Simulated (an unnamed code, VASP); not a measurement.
# ZnSe (Stilleite) in two plane-wave programs, part 2 of 2

One calculation is typed for both programs; each brings its own data sets. How far apart do they land? The cell is taken from a series of runs on this material, whose earlier steps may have relaxed, scaled, displaced or heated it; both programs get it as it stands.

VASP 6.6.1 and the unnamed code.

So far: Starting point; VASP: zone-centre phonons, PBE.

## 3. The unnamed code: zone-centre phonons, PBE

Level of this step: the unnamed code beside VASP: Kohn-Sham DFT, plane waves, PBE (unnamed code).

The unnamed code runs on its PAW soft_1 files.

The same cell, functional and mesh now go to the unnamed code, which takes its cutoff from its data sets.

input.yaml reads:

```yaml
crystal:
  lattice:
    - [0.0, 2.7516619374, 2.9935983019]
    - [2.7516619374, 0.0, 2.9935983019]
    - [2.7516619374, 2.7516619374, 0.0]
  atoms:
    - { symbol: Zn, position: [0.0, 0.0, 0.0] }
    - { symbol: Se, position: [0.75, 0.75, 0.75] }
kpoints:
  mp_grid: { grid: [12, 12, 12] }
hamiltonian:
  xc: pbe
  pseudopotentials: { kind: paw, paw: { folder: soft_1 } }
scf:
  occupations: { method: fixed }
output:
  eigenvalues: true
phonons:
  method: dfpt
  dielectric: true
  rigid_motions: translations
```

Started as:

```bash
$ dft run input.yaml --threads 4 --pin off --max-ram 10240MiB --backend cpu --events-out ev --progress --plain --runs-dir out
```

Numbers of over 12 decimals in the logs are rounded to 6 here.

The program printed:

```text
Engine: dft, x86_64-unknown-linux-gnu
Pseudopotentials: kind: paw
Pseudopotential: Zn, paw, valence charge 12, recommended cutoff 420 eV (normal), soft_1/Zn.paw
Pseudopotential: Se, paw, valence charge 16, recommended cutoff 420 eV (normal), soft_1/Se.paw
Functional definition: PBE
  parameter kappa = 0.804
  parameter beta = 0.066725
  exchange = pbe_x(kappa = kappa, mu = beta*pi^2/3)
  correlation = pbe_c(beta = beta)
Crystal: 2 atoms, lattice volume = 45.333 Å³
Basis set: ecut = 420 eV, 903 PW (Γ), exchange–correlation on 60×60×60 points (8 copies of the dense FFT grid, shifted against one another)
Bands: 18, of which v1, the nominal top of the filled ones, is band 14 counted from 1 (13 counted from 0)
Symmetry: 8 space group operations
k-points: 868 of 1728 (irreducible under 1 space group operation, time reversal used)
Non-local potential: Zn, projectors of the file, l = 0: 2, l = 1: 2, l = 2: 3, l = 3: 1
Non-local potential: Se, projectors of the file, l = 0: 2, l = 1: 2, l = 2: 3, l = 3: 1
PAW form: soft (Blöchl's): semilocal exchange-correlation on the pseudo side does not see the compensation charge
PAW one-centre angular grid: Zn, 590 points (default); XC on 64 Gauss nodes
PAW one-centre angular grid: Se, 590 points (default); XC on 64 Gauss nodes
Initial density: superposition of atomic densities (chi_scale 0.1, normalization cell, long waves kept (reshape's long-wave potential 0.00 eV rms))
Initial wavefunctions: pseudopotential atomic-orbital guess
Functional: x = pbe(κ = 0.804, μ = 0.219515), c = pbe(β = 0.066725)
SCF iter   1: F=—  HF=-8789.844819 eV  |F-HF|=—  |Δ(HF+E_count)|=         —  Δρ=6.16e-2  dr2=1.05e0  ethr=3.10e-3  ⟨swp⟩=4.2  Hψ=74723  notcnv=0  defer=1378
preconditioner: auto → none  [insulator: Δε(μ)=1.014 eV  Ē_g=12.786 eV  n_scr=14 (ndim 8)  ℏωp=23.4 eV  f_vac=0.052  ε∞_Penn≈4.3]
SCF iter   2: F=—  HF=-8789.602146 eV  |F-HF|=—  |Δ(HF+E_count)|=   2.43e-1  Δρ=2.57e-2  dr2=1.99e-1  ethr=3.10e-3  ⟨swp⟩=3.0  Hψ=34472  notcnv=0  defer=1690
SCF iter   3: F=—  HF=-8789.516046 eV  |F-HF|=—  |Δ(HF+E_count)|=   8.61e-2  Δρ=1.23e-2  dr2=3.64e-2  ethr=7.09e-4  ⟨swp⟩=2.0  Hψ=31262  notcnv=0  defer=1676
SCF iter   4: F=—  HF=-8789.510413 eV  |F-HF|=—  |Δ(HF+E_count)|=   5.63e-3  Δρ=2.76e-3  dr2=1.99e-3  ethr=1.30e-4  ⟨swp⟩=2.0  Hψ=31281  notcnv=0  defer=1723
SCF iter   5: F=—  HF=-8789.510721 eV  |F-HF|=—  |Δ(HF+E_count)|=   3.08e-4  Δρ=9.99e-4  dr2=3.00e-4  ethr=7.12e-6  ⟨swp⟩=2.0  Hψ=25204  notcnv=0  defer=1735
SCF iter   6: F=—  HF=-8789.510799 eV  |F-HF|=—  |Δ(HF+E_count)|=   7.74e-5  Δρ=7.75e-5  dr2=2.09e-6  ethr=1.07e-6  ⟨swp⟩=2.0  Hψ=29511  notcnv=0  defer=1735
SCF iter   7: F=—  HF=-8789.510797 eV  |F-HF|=—  |Δ(HF+E_count)|=   1.79e-6  Δρ=3.44e-5  dr2=4.80e-7  ethr=7.48e-9  ⟨swp⟩=2.0  Hψ=27776  notcnv=0  defer=137
SCF iter   8: F=—  HF=-8789.510797 eV  |F-HF|=—  |Δ(HF+E_count)|=   1.21e-7  Δρ=1.29e-5  dr2=4.06e-8  ethr=1.71e-9  ⟨swp⟩=2.1  Hψ=25930  notcnv=0  defer=162
SCF iter   9: F=—  HF=-8789.510797 eV  |F-HF|=—  |Δ(HF+E_count)|=   7.44e-9  Δρ=1.36e-6  dr2=4.77e-10  ethr=1.45e-10  ⟨swp⟩=2.0  Hψ=22410  notcnv=0  defer=157
SCF iter  10: F=-8789.510797 eV  HF=-8789.510797 eV  |F-HF|=9.09e-12  |Δ(HF+E_count)|=  7.46e-11  Δρ=1.25e-7  dr2=2.69e-12  ethr=1.00e-12  ⟨swp⟩=8.6  Hψ=100644  notcnv=0
SCF 1 converged in 10 iterations: F = -8789.510797 eV  dr2 = 2.69e-12
  greatest PAW one-centre occupation: 1.000 electrons in one spin orbital (limit 2), on the Se atom at site 1 (counted from 0), in its partial waves of l = 2
NSCF: frozen V_eff on 3 k-points
DFPT response loops at Γ: preconditioner auto → none (the input reference at scf.mixing.eps_inf says where Resta's filter doesn't serve); β = 0.50; Broyden in place of MSR1
── the response to a field inside a basis, on 14×14×14 k-points: an SCF that follows is theirs, and a resumed run solves both again ──
Bands: 15, of which v1, the nominal top of the filled ones, is band 14 counted from 1 (13 counted from 0)
k-points: 735
Initial density: handed on by an earlier stage of this run
Initial wavefunctions: pseudopotential atomic-orbital guess (no wavefunctions were taken with the density)
Eigensolver: Dense (735 Hₖ)
SCF iter   1: F=—  HF=-8789.510280 eV  |F-HF|=—  |Δ(HF+E_count)|=         —  Δρ=2.74e-4  dr2=1.22e-5  ethr=1.00e-1
preconditioner: auto → none  [insulator: Δε(μ)=1.225 eV  Ē_g=9.477 eV  n_scr=14 (ndim 8)  ℏωp=23.4 eV  f_vac=0.112  ε∞_Penn≈7.1]
SCF iter   2: F=—  HF=-8789.510277 eV  |F-HF|=—  |Δ(HF+E_count)|=   2.75e-6  Δρ=3.12e-4  dr2=1.89e-5  ethr=4.37e-8
SCF iter   3: F=—  HF=-8789.510287 eV  |F-HF|=—  |Δ(HF+E_count)|=   1.00e-5  Δρ=2.82e-4  dr2=2.10e-5  ethr=4.37e-8
SCF iter   4: F=-8789.510277 eV  HF=-8789.510277 eV  |F-HF|=2.14e-8  |Δ(HF+E_count)|=   1.04e-5  Δρ=1.52e-5  dr2=5.09e-8  ethr=4.37e-8
SCF 1 converged in 4 iterations: F = -8789.510277 eV  dr2 = 5.09e-8
DFPT response loops at Γ: mixed as the last ones told, above
WARN: field response: ε∞ stands inside a basis, on 14×14×14 points; the force constants stand on the 12×12×12 k-mesh, whose period is 11.67 times the interband length at k = (0.0000, 0.0000, 0.0000), direct gap 1.148 eV, under 14: take them and everything formed from them as unconverged, and compare with a denser kpoints.mp_grid
SCF converged after 10 iterations
Free energy (F): -8789.510797 eV
Harris-Foulkes:  -8789.510797 eV  (|F-HF|=9.09e-12)
Internal energy: -8789.510797 eV  (E = F + TS)
E sigma→0 (E₀):  -8789.510797 eV
Fermi energy:    6.708190 eV
--- Per-component energies (eV) ---
  E_band       = -386.844622
  E_kinetic    = 258.368348
  E_local      = -4828.489212  (includes V_loc(G=0)·N_el)
  E_nonlocal   = 465.996579
  E_hartree    = 2233.682001
  E_xc         = -163.577272
  E_vxc        = -141.456417  (∫ρ·V_xc dr)
  E_paw        = -4028.125268  (= ΣΔE_a)
  E_vpaw       = -608.627238  (= ΣTr[D̂ρ^β])
  E_aug_tail   = -0.000648  (compensation charges beyond the density's cutoff)
  E_ewald      = -2727.365325
  E_smearing   = -0.000000  (= −TS)
  E_closure    = 0.000000  (closes the sum)
  Σ components = -8789.510797   (vs F -8789.510797, Δ=0.00e0)
--- Band table (eV; the first three rows and the last of 868) ---
  k-point 0: bands = [... 10 lower, 0.4176, 6.3418, 6.7082, 6.7082, 7.8565, 12.4369, 12.4369, 12.4685]
  k-point 1: bands = [... 10 lower, 0.4161, 5.8035, 6.4147, 6.6492, 8.4735, 12.2989, 12.5652, 12.6324]
  k-point 2: bands = [... 10 lower, 0.4126, 4.6707, 6.1806, 6.4981, 9.1295, 12.3100, 12.8830, 12.9560]
  k-point 867: bands = [... 10 lower, 0.5677, 1.3681, 5.4654, 5.9865, 9.0503, 12.7838, 13.3381, 15.2029]
--- Phonons (Γ-DFPT): 4 representative perturbations + reference, on 868 of 1728 k-points (Σ response iterations 12) ---
  k mesh reduced under 1 symmetry operation, with k and −k counted as one. Each operation leaves every solved perturbation unchanged. A smaller set is not considered because the run solves the response to a homogeneous field
  ASR residual: 1.338e-4 → 0.000e0 eV/Å²; symmetrization residual: 7.990e-6 eV/Å²
  ASR residual per site (eV/Å²): 5.68e-5 1.34e-4
  Γ frequencies (cm⁻¹): 0.00 0.00 0.00 203.50 203.50 210.54
  ε∞ (high-frequency dielectric tensor):
        7.247059     0.000000    -0.000000
        0.000000     7.247059     0.000000
       -0.000000     0.000000     7.546846
  ε⁰ (static dielectric tensor: ions relaxed, cell fixed):
       10.087236     0.000000    -0.000000
        0.000000    10.087236     0.000000
       -0.000000     0.000000    10.962013
  ε⁰ − ε∞ (ionic part):
        2.840177     0.000000     0.000000
        0.000000     2.840177    -0.000000
        0.000000    -0.000000     3.415166
  softest optical mode at Γ: 203.50 cm⁻¹; the repairs (sum rule, projections) moved no ω² at Γ by more than (0.81 cm⁻¹)²
  Born effective charges Z* (e; rows j = field, columns β = displacement):
    site 0:
         1.96874    0.00000    0.00000
         0.00000    1.96874    0.00000
         0.00000   -0.00000    2.23350
    site 1:
        -1.96874    0.00000    0.00000
         0.00000   -1.96874    0.00000
        -0.00000    0.00000   -2.23350
  Z* charge neutrality: 1.002e-3 e pre-enforcement
  solved inside a basis spanned on kpoints, on 14×14×14 k-points transformed towards the longest dipole: ε∞ is read to err by 2.1e-2, Z* by 1.8e-2 e (field_mesh: kpoints solves on kpoints); Z* is corrected for what the basis lacks
  optical modes at Γ without the LO–TO term, one row a degenerate level:
      ω (cm⁻¹)  modes    IR ((D/Å)²/amu)
        203.50      2             5.0001
        210.54      1             3.2177
  optical modes at Γ + LO–TO along q̂ = [1.0000, 0.0000, 0.0000]:
      ω (cm⁻¹)  modes    IR ((D/Å)²/amu)
        203.50      1             2.5000
        210.54      1             3.2177
        240.09      1             2.5000
  optical modes at Γ + LO–TO along q̂ = [0.0000, 1.0000, 0.0000]:
      ω (cm⁻¹)  modes    IR ((D/Å)²/amu)
        203.50      1             2.5000
        210.54      1             3.2177
        240.09      1             2.5000
  optical modes at Γ + LO–TO along q̂ = [0.0000, 0.0000, 1.0000]:
      ω (cm⁻¹)  modes    IR ((D/Å)²/amu)
        203.50      2             5.0001
        253.75      1             3.2177
```

It took 5.9 min on 4 threads of AMD EPYC (Zen 3), shared host; peak memory 3.5 GiB.

## 4. Differences

Known differences besides the potentials themselves: fixed occupations in the unnamed code, narrow Gaussian smearing in VASP; VASP's response is taken on the typed mesh, the unnamed code refines its own for the field response alone; the data sets hold 28 valence electrons in the unnamed code (on its PAW soft_1 files) and 18 in VASP; the cutoff is 420 eV in the unnamed code and 500 eV in VASP. Total energies have different zeros and are not compared.

Both answers:

| quantity | unnamed code | VASP | difference |
| --- | --- | --- | --- |
| ε∞ xx | 7.25 | 7.35 | -1.34 % |
| ε∞ yy | 7.25 | 7.35 | -1.34 % |
| ε∞ zz | 7.55 | 7.56 | -0.21 % |
| Born charge of Zn1 (mean of the diagonal) (e) | 2.06 | 2.07 | -0.01 |
| Born charge of Se2 (mean of the diagonal) (e) | -2.06 | -2.07 | +0.01 |
| optical mode 1 to 2 (cm⁻¹) | 203.5 | 205.7 | -1.06 % |
| optical mode 3 (cm⁻¹) | 210.5 | 213.0 | -1.15 % |

Modes are paired by rising frequency, not by their patterns, so a pair may set unlike modes beside each other; they are those without the splitting of longitudinal modes.

## 5. Outcome

```
r.m.s. difference of the optical zone-centre modes, each program's sorted by frequency (zone-centre phonons, PBE) : 2.3 cm⁻¹
difference in ε∞ xx (zone-centre phonons, PBE)                                                                    : -1.3 %
```

What this shows: The r.m.s. difference of the optical zone-centre modes, each program's sorted by frequency is 2.3 cm⁻¹ (zone-centre phonons, PBE). The data sets hold unlike numbers of valence electrons (28 in the unnamed code and 18 in VASP), so part of the differences may come from the potentials. Among the rows given in per cent, the largest difference of the zone-centre phonons, PBE pair is in ε∞ xx, -1.3 %. Such differences can come from data sets, numerical settings and the points named under the comparisons, not from the functional's error against experiment.

[Lines on the potential files, build, host, timing and source positions are cut from VASP's logs without a mark.]

[Logs are printed without paths, hosts, clocks, repeated set-up lines and the standing remarks that a program may print on its own settings, such as how far it seeks lower states.]

[Hosts, paths, dates, database ids (printed as entryN), source tags and the programs' standing remarks are cut or masked in the printed files.]

[VASP runs that did not converge can be left out without a line of their own.]
